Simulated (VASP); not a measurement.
# Mg3Si4H2O12 (Talc) with PBEsol: from relaxation to properties, part 5 of 7

Aim: relax Mg3Si4H2O12 (Talc), then compute properties on the relaxed cell. The start is a cell from a database of measured crystal structures.

VASP 6.6.1; PBEsol; plane waves and PAW (Mg, Si, H, O).

So far, gap on the k-mesh (eV): step 2 (full relaxation (PBEsol)) 5.22; step 3 (second relaxation) 5.23; step 4 (density, ELF and potential (PBEsol)) 5.23.

### Step 6. Density of states (PBEsol)

A density of states needs more k-points than a total energy, and tetrahedra (ISMEAR = -5) or a smearing that fits the mesh; LORBIT projects the states on the PAW spheres. The mesh is finer than in the run before.

File INCAR:

```
SYSTEM = Mg3Si4H2O12
PREC = Accurate
ENCUT = 520
EDIFF = 1E-06
NELM = 100
ISMEAR = -5
SIGMA = 0.05
LREAL = Auto
ALGO = Fast
GGA = PS
NBANDS = 94
LORBIT = 11
LWAVE = .FALSE.
LCHARG = .FALSE.
KPAR = 8
NEDOS = 2001
```

File POSCAR:

```
Mg3Si4H2O12
1.0
    5.3062335910      0.0013240405     -0.0001091413
    2.6470423934      4.5986763247     -0.0015736300
    1.4318331714      0.0756363837      9.5094615427
Mg Si H O
3 4 2 12
Direct
    0.0000000000      0.0000000000      0.0000000000
    0.3327420992      0.3336679293      0.0000812906
    0.6672579008      0.6663320707      0.9999187094
    0.2588204334      0.9949050573      0.2864523463
    0.7411795666      0.0050949427      0.7135476537
    0.5917058925      0.3284551229      0.2865506526
    0.4082941075      0.6715448771      0.7134493474
    0.9434739278      0.6652340162      0.2123475983
    0.0565260722      0.3347659838      0.7876524017
    0.6360072144      0.3314487828      0.1148851598
    0.3639927856      0.6685512172      0.8851148402
    0.9712554959      0.6652151427      0.1100001432
    0.0287445041      0.3347848573      0.8899998568
    0.3041166327      0.9974337901      0.1148362639
    0.6958833673      0.0025662099      0.8851637361
    0.9101067275      0.1379290169      0.3444879478
    0.0898932725      0.8620709831      0.6555120522
    0.3873804087      0.1831632470      0.3453335116
    0.6126195913      0.8168367530      0.6546664884
    0.4327805601      0.6607877724      0.3450296409
    0.5672194399      0.3392122276      0.6549703591
```

File KPOINTS:

```
Automatic mesh
0
Gamma
6 6 3
0 0 0
```

PAW data sets: Mg, Si, H and O (PBE family, release 64).

Run with:

```sh
$ mpirun -np 8 vasp_std
```

Log:

```text
[banner, memory and clock lines left out]
running    8 mpi-ranks, on    1 nodes
 distrk:  each k-point on    1 cores,    8 groups
 distr:  one band on    1 cores,    1 groups

 POSCAR found type information on POSCAR MgSiH O
 POSCAR found :  4 types and      21 ions
|                                                                             |
|           W    W    AA    RRRRR   N    N  II  N    N   GGGG   !!!           |
|           W    W   A  A   R    R  NN   N  II  NN   N  G    G  !!!           |
|           W    W  A    A  R    R  N N  N  II  N N  N  G       !!!           |
|           W WW W  AAAAAA  RRRRR   N  N N  II  N  N N  G  GGG   !            |
|           WW  WW  A    A  R   R   N   NN  II  N   NN  G    G                |
|           W    W  A    A  R    R  N    N  II  N    N   GGGG   !!!           |
|                                                                             |
|     For optimal performance we recommend to set                             |
|       NCORE = 2 up to number-of-cores-per-socket                            |
|     NCORE specifies how many cores store one orbital (NPAR=cpu/NCORE).      |
|     This setting can greatly improve the performance of VASP for DFT.       |
|     The default, NCORE=1 might be grossly inefficient on modern             |
|     multi-core architectures or massively parallel machines. Do your        |
|     Unfortunately you need to use the default for GW and RPA                |
|     calculations (for HF NCORE is supported but not extensively tested      |
|     yet).                                                                   |
|                                                                             |

 [... a notice as in an earlier step ...]

 LDA part: xc-table for (Slater+PW92), standard interpolation
 POSCAR, INCAR and KPOINTS ok, starting setup
 FFT: planning ... GRIDC
 FFT: planning ... GRID_SOFT
 FFT: planning ... GRID
 WAVECAR not read
 entering main loop
       N       E                     dE             d eps       ncg     rms          rms(c)
DAV:   1     0.424411763065E+03    0.42441E+03   -0.47093E+04 10856   0.941E+02
DAV:   2    -0.140626644879E+03   -0.56504E+03   -0.54505E+03 12576   0.238E+02
DAV:   3    -0.169898657557E+03   -0.29272E+02   -0.29006E+02 12736   0.510E+01
DAV:   4    -0.170144162697E+03   -0.24551E+00   -0.24538E+00 12416   0.512E+00
DAV:   5    -0.170146454377E+03   -0.22917E-02   -0.22916E-02 12432   0.478E-01    0.310E+01
RMM:   6    -0.152873055921E+03    0.17273E+02   -0.36413E+01 10592   0.159E+01    0.120E+01
RMM:   7    -0.152744442725E+03    0.12861E+00   -0.20237E+00 12560   0.392E+00    0.672E+00
RMM:   8    -0.152625090098E+03    0.11935E+00   -0.40643E-01 12130   0.251E+00    0.102E+00
RMM:   9    -0.152599282810E+03    0.25807E-01   -0.71372E-02 13427   0.753E-01    0.399E-01
RMM:  10    -0.152607443597E+03   -0.81608E-02   -0.22841E-02 12250   0.422E-01    0.384E-01
RMM:  11    -0.152605196322E+03    0.22473E-02   -0.43501E-03 12605   0.213E-01    0.365E-02
RMM:  12    -0.152605392542E+03   -0.19622E-03   -0.93736E-04 13114   0.104E-01    0.462E-02
RMM:  13    -0.152605388594E+03    0.39478E-05   -0.87588E-05 13320   0.310E-02    0.110E-02
RMM:  14    -0.152605392228E+03   -0.36337E-05   -0.17615E-05 13780   0.142E-02    0.456E-03
RMM:  15    -0.152605392589E+03   -0.36095E-06   -0.28694E-06 12083   0.558E-03
   1 F= -.15260539E+03 E0= -.15260539E+03  d E =0.000000E+00
```

Elapsed: 3.6 min, on 8 MPI ranks of Intel Xeon Platinum 8259CL at 2.50GHz (Skylake/Cascade Lake), shared host; peak memory 6.9 GiB; 29 min of CPU time.

OUTCAR, selected parts (step 6):

```text
   k-points           NKPTS =     56   k-points in BZ     NKDIM =     56   number of bands    NBANDS=     94

   NELECT =      96.0000    total number of electrons

 E-fermi :   1.0858

 k-point     1 :       0.0000    0.0000    0.0000
  band No.  band energies     occupation
    ...
     44       0.6042      2.00000
     45       1.0416      2.00000
     46       1.0494      2.00000
     47       1.0534      2.00000
     48       1.0707      2.00000
     49       6.2966      0.00000
     50       7.7468      0.00000
     51       9.2137      0.00000
     52       9.3183      0.00000
     53       9.9267      0.00000
    ...

  Total        0.0364327      0.0518069      0.0468718      0.0156607     -0.0086223      0.0013761
  in kB        0.2515862      0.3577526      0.3236733      0.1081452     -0.0595412      0.0095025
  external PRESSURE =       0.3110040 kB  Pullay stress =       0.0000000 kB

 POSITION                                       TOTAL-FORCE (eV/Angst)
 -----------------------------------------------------------------------------------
      0.00000      0.00000      0.00000         0.000000      0.000000     -0.000000
      2.64896      1.53488      0.00021        -0.000531      0.000407     -0.000798
      6.73615      3.14076      9.50757         0.000531     -0.000407      0.000798
      4.41707      4.59726      2.72241        -0.003684      0.002238     -0.005241
      4.96804      0.07838      6.78537         0.003684     -0.002238      0.005241
      4.41946      1.53292      2.72436         0.001199     -0.001571     -0.006618
      4.96565      3.14272      6.78342        -0.001199      0.001571      0.006618
      7.07124      3.07651      2.01816         0.004431      0.000142     -0.003721
      2.31387      1.59913      7.48962        -0.004431     -0.000142      0.003721
      4.41666      1.53376      1.09191        -0.001471     -0.000172     -0.000740
      4.96845      3.14188      8.41587         0.001471      0.000172      0.000740
      7.07206      3.06872      1.04489         0.000186      0.001573      0.004909
      2.31305      1.60692      8.46289        -0.000186     -0.001573     -0.004909
      4.41839      4.59596      1.09043        -0.000134      0.001101     -0.003886
      4.96672      0.07967      8.41735         0.000134     -0.001101      0.003886
      5.68759      0.66155      3.27558        -0.002181      0.000093     -0.003670
      3.69752      4.01409      6.23220         0.002181     -0.000093      0.003670
      3.03483      0.86894      3.28361        -0.001384     -0.000382     -0.000862
      6.35028      3.80670      6.22417         0.001384      0.000382      0.000862
      4.53959      3.06542      3.27996        -0.000084     -0.001113     -0.001074
      4.84552      1.61022      6.22782         0.000084      0.001113      0.001074
 -----------------------------------------------------------------------------------
    total drift:                                0.000000      0.000000     -0.000000

  FREE ENERGIE OF THE ION-ELECTRON SYSTEM (eV)
  ---------------------------------------------------
  free  energy   TOTEN  =      -152.6053925886 eV

  energy  without entropy=     -152.6053925886  energy(sigma->0) =     -152.60539259

[... 7 parts as in an earlier step ...]

[... 9 further parts left out ...]
```

Numbers from this step:

- irreducible k-points: 56
- free energy (TOTEN): -152.6054 eV
- Fermi energy: 1.086 eV
- pressure: 0.03110 GPa
- gap on the k-mesh: 5.226 eV
- least direct gap on the k-mesh: 5.226 eV

The density of states has structure finer than the step of the table below, so its rows give means over 0.5 eV, whole bins alone (the curve runs from -12.0 to 9.27 eV). Peaks (eV: height): total -4.75: 16.5, -3.29: 20.0, -0.98: 24.4, -0.15: 16.4; O p -3.29: 10.0, -1.93: 9.95, -0.46: 17.0, -0.15: 11.9; Si p -5.48: 0.849, -4.75: 2.53, -4.12: 1.26, 9.16: 1.56; O s -4.12: 0.707, 8.33: 0.954, 8.64: 0.951, 9.16: 1.02; H s -5.90: 0.388, -5.48: 1.47, -4.96: 0.755.

States under -12.0 eV and over 9.3 eV are left out. Density of states against energy, zero at the valence-band top; means over each step; 7 of 8 lines; values in states/eV/cell:

| energy (eV) | total | O p | Si p | O s | H s | Mg p | Si s |
| --- | --- | --- | --- | --- | --- | --- | --- |
| -9.5 | 0 | 0 | 0 | 0 | 0 | 0 | 0 |
| -9.0 | 0.0466 | 0.0207 | 0.00194 | 0.00114 | 0 | 4.8e-5 | 0.0145 |
| -8.5 | 1.81 | 0.815 | 0.0893 | 0.0492 | 1.1e-5 | 0.00175 | 0.533 |
| -8.0 | 2.78 | 1.29 | 0.185 | 0.0879 | 2.9e-4 | 0.00266 | 0.718 |
| -7.5 | 3.05 | 1.45 | 0.244 | 0.102 | 6.0e-4 | 0.00300 | 0.704 |
| -7.0 | 0.389 | 0.190 | 0.0360 | 0.0132 | 2.7e-4 | 3.8e-4 | 0.0780 |
| -6.5 | 2.11 | 1.09 | 0.232 | 0.0707 | 0.00783 | 0.00278 | 0.316 |
| -6.0 | 4.43 | 2.27 | 0.451 | 0.130 | 0.105 | 0.00718 | 0.468 |
| -5.5 | 5.05 | 2.67 | 0.488 | 0.0723 | 0.422 | 0.0363 | 0.0824 |
| -5.0 | 8.23 | 4.67 | 1.20 | 0.0711 | 0.305 | 0.0552 | 0.0293 |
| -4.5 | 9.66 | 5.35 | 1.11 | 0.198 | 0.365 | 0.0868 | 0.108 |
| -4.0 | 9.99 | 5.06 | 0.811 | 0.376 | 0.0751 | 0.0967 | 0.230 |
| -3.5 | 5.65 | 2.83 | 0.249 | 0.186 | 0.0408 | 0.0188 | 0.0439 |
| -3.0 | 6.88 | 3.59 | 0.263 | 0.193 | 0.0589 | 0.0429 | 0.0336 |
| -2.5 | 10.5 | 6.13 | 0.185 | 0.125 | 0.0543 | 0.0432 | 0.0361 |
| -2.0 | 12.2 | 7.58 | 0.159 | 0.0686 | 0.0298 | 0.0629 | 0.0161 |
| -1.5 | 13.8 | 8.90 | 0.150 | 0.0684 | 0.0278 | 0.139 | 0.0238 |
| -1.0 | 20.9 | 14.1 | 0.165 | 0.0993 | 0.0151 | 0.208 | 0.0235 |
| -0.5 | 20.0 | 14.2 | 0.0847 | 0.0618 | 0.00396 | 0.107 | 0.00855 |
| 0.0 | 6.00 | 4.36 | 0.0112 | 0.00698 | 3.8e-4 | 0.0427 | 0.00215 |
| 0.5 | 0 | 0 | 0 | 0 | 0 | 0 | 0 |
| 1.0 | 0 | 0 | 0 | 0 | 0 | 0 | 0 |
| 1.5 | 0 | 0 | 0 | 0 | 0 | 0 | 0 |
| 2.0 | 0 | 0 | 0 | 0 | 0 | 0 | 0 |
| 2.5 | 0 | 0 | 0 | 0 | 0 | 0 | 0 |
| 3.0 | 0 | 0 | 0 | 0 | 0 | 0 | 0 |
| 3.5 | 0 | 0 | 0 | 0 | 0 | 0 | 0 |
| 4.0 | 0 | 0 | 0 | 0 | 0 | 0 | 0 |
| 4.5 | 0 | 0 | 0 | 0 | 0 | 0 | 0 |
| 5.0 | 8.2e-4 | 3.1e-5 | 0 | 1.6e-4 | 6.2e-6 | 0 | 3.7e-5 |
| 5.5 | 0.238 | 0.0178 | 5.2e-4 | 0.0442 | 0.00108 | 4.8e-4 | 0.0118 |
| 6.0 | 0.632 | 0.0679 | 0.00275 | 0.106 | 0.00344 | 0.00240 | 0.0278 |
| 6.5 | 1.22 | 0.177 | 0.00996 | 0.175 | 0.00706 | 0.00824 | 0.0478 |
| 7.0 | 2.03 | 0.359 | 0.0205 | 0.239 | 0.0167 | 0.0164 | 0.0591 |
| 7.5 | 3.25 | 0.665 | 0.0384 | 0.295 | 0.0386 | 0.0294 | 0.0564 |
| 8.0 | 1.70 | 0.290 | 0.0790 | 0.172 | 0.0158 | 0.0136 | 0.112 |
| 8.5 | 6.62 | 0.892 | 0.469 | 0.751 | 0.0468 | 0.0526 | 0.880 |
| 9.0 | 4.90 | 0.597 | 0.501 | 0.378 | 0.0129 | 0.0634 | 0.165 |

The gap on this mesh is 5.23 eV. In the top eV of the valence band the largest shares in the PAW spheres are O p 70 %. The rest lies in smaller channels or between the spheres.

[end of part 5 of 7]

[Lines on the potential files, build, host, timing and source positions are cut from VASP's logs without a mark.]

[Logs are printed without paths, hosts, clocks, repeated set-up lines and the standing remarks that a program may print on its own settings, such as how far it seeks lower states.]

[Hosts, paths, dates, database ids (printed as entryN), source tags and the programs' standing remarks are cut or masked in the printed files.]

[A measured line is paired with the nearest computed mode of its activity, which favours agreement.]

[In band tables of VASP the shares of atoms and orbitals are scaled to a sum of 1 inside the atoms' spheres.]
